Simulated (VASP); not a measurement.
Input of a VASP 6.6.1 run:

INCAR

```
SYSTEM = CrBr2
PREC = Accurate
ENCUT = 520
EDIFF = 1E-6
ISMEAR = 0
SIGMA = 0.02
LREAL = .False.
LASPH = .True.
NELM = 150
ALGO = Normal
ISIF = 2
LWAVE = .False.
LCHARG = .False.
ISPIN = 2
MAGMOM = 0 0 3
LORBIT = 11
LMAXMIX = 4
GGA = PE
NBANDS = 24
```

The input KPOINTS:

```
regular mesh
0
Gamma
  8 8 4
  0 0 0
```

Contents of POSCAR:

```
CrBr2
1.0
    3.7446690000     -1.8310550000      0.0000000000
    3.7446690000      1.8310550000      0.0000000000
   -0.7268470000      0.0000000000      6.4659460000
Br Cr
2 1
Direct
    0.3542260000      0.3542260000      0.7667720000
    0.6457740000      0.6457740000      0.2332280000
    0.0000000000      0.0000000000      0.0000000000
```

Potentials or basis: VASP PAW PBE potentials, release 64 (Br, Cr_pv).

Command:

```sh
$ cat potpaw_PBE.64/Br/POTCAR potpaw_PBE.64/Cr_pv/POTCAR > POTCAR
$ mpirun -np 1 vasp_std > vasp.out
```

What does it give for the largest force?

0.129 eV/Å.

What does it give for the pressure?

-0.2 GPa.

Forces on the atoms (eV/Å):
```
Br   0.040  0.000  0.123
Br  -0.040  0.000 -0.123
Cr   0.000  0.000  0.000
```

Caveat: this functional lacks dispersion, which binds the layers, so the pressure and a relaxed spacing across them are unreliable.

The PBE single point behind this (3 atoms in its input) took 4.6 min of wall time on one MPI rank of Intel Xeon Platinum 8488C (Sapphire Rapids). The host was shared with other jobs, which can slow a run.
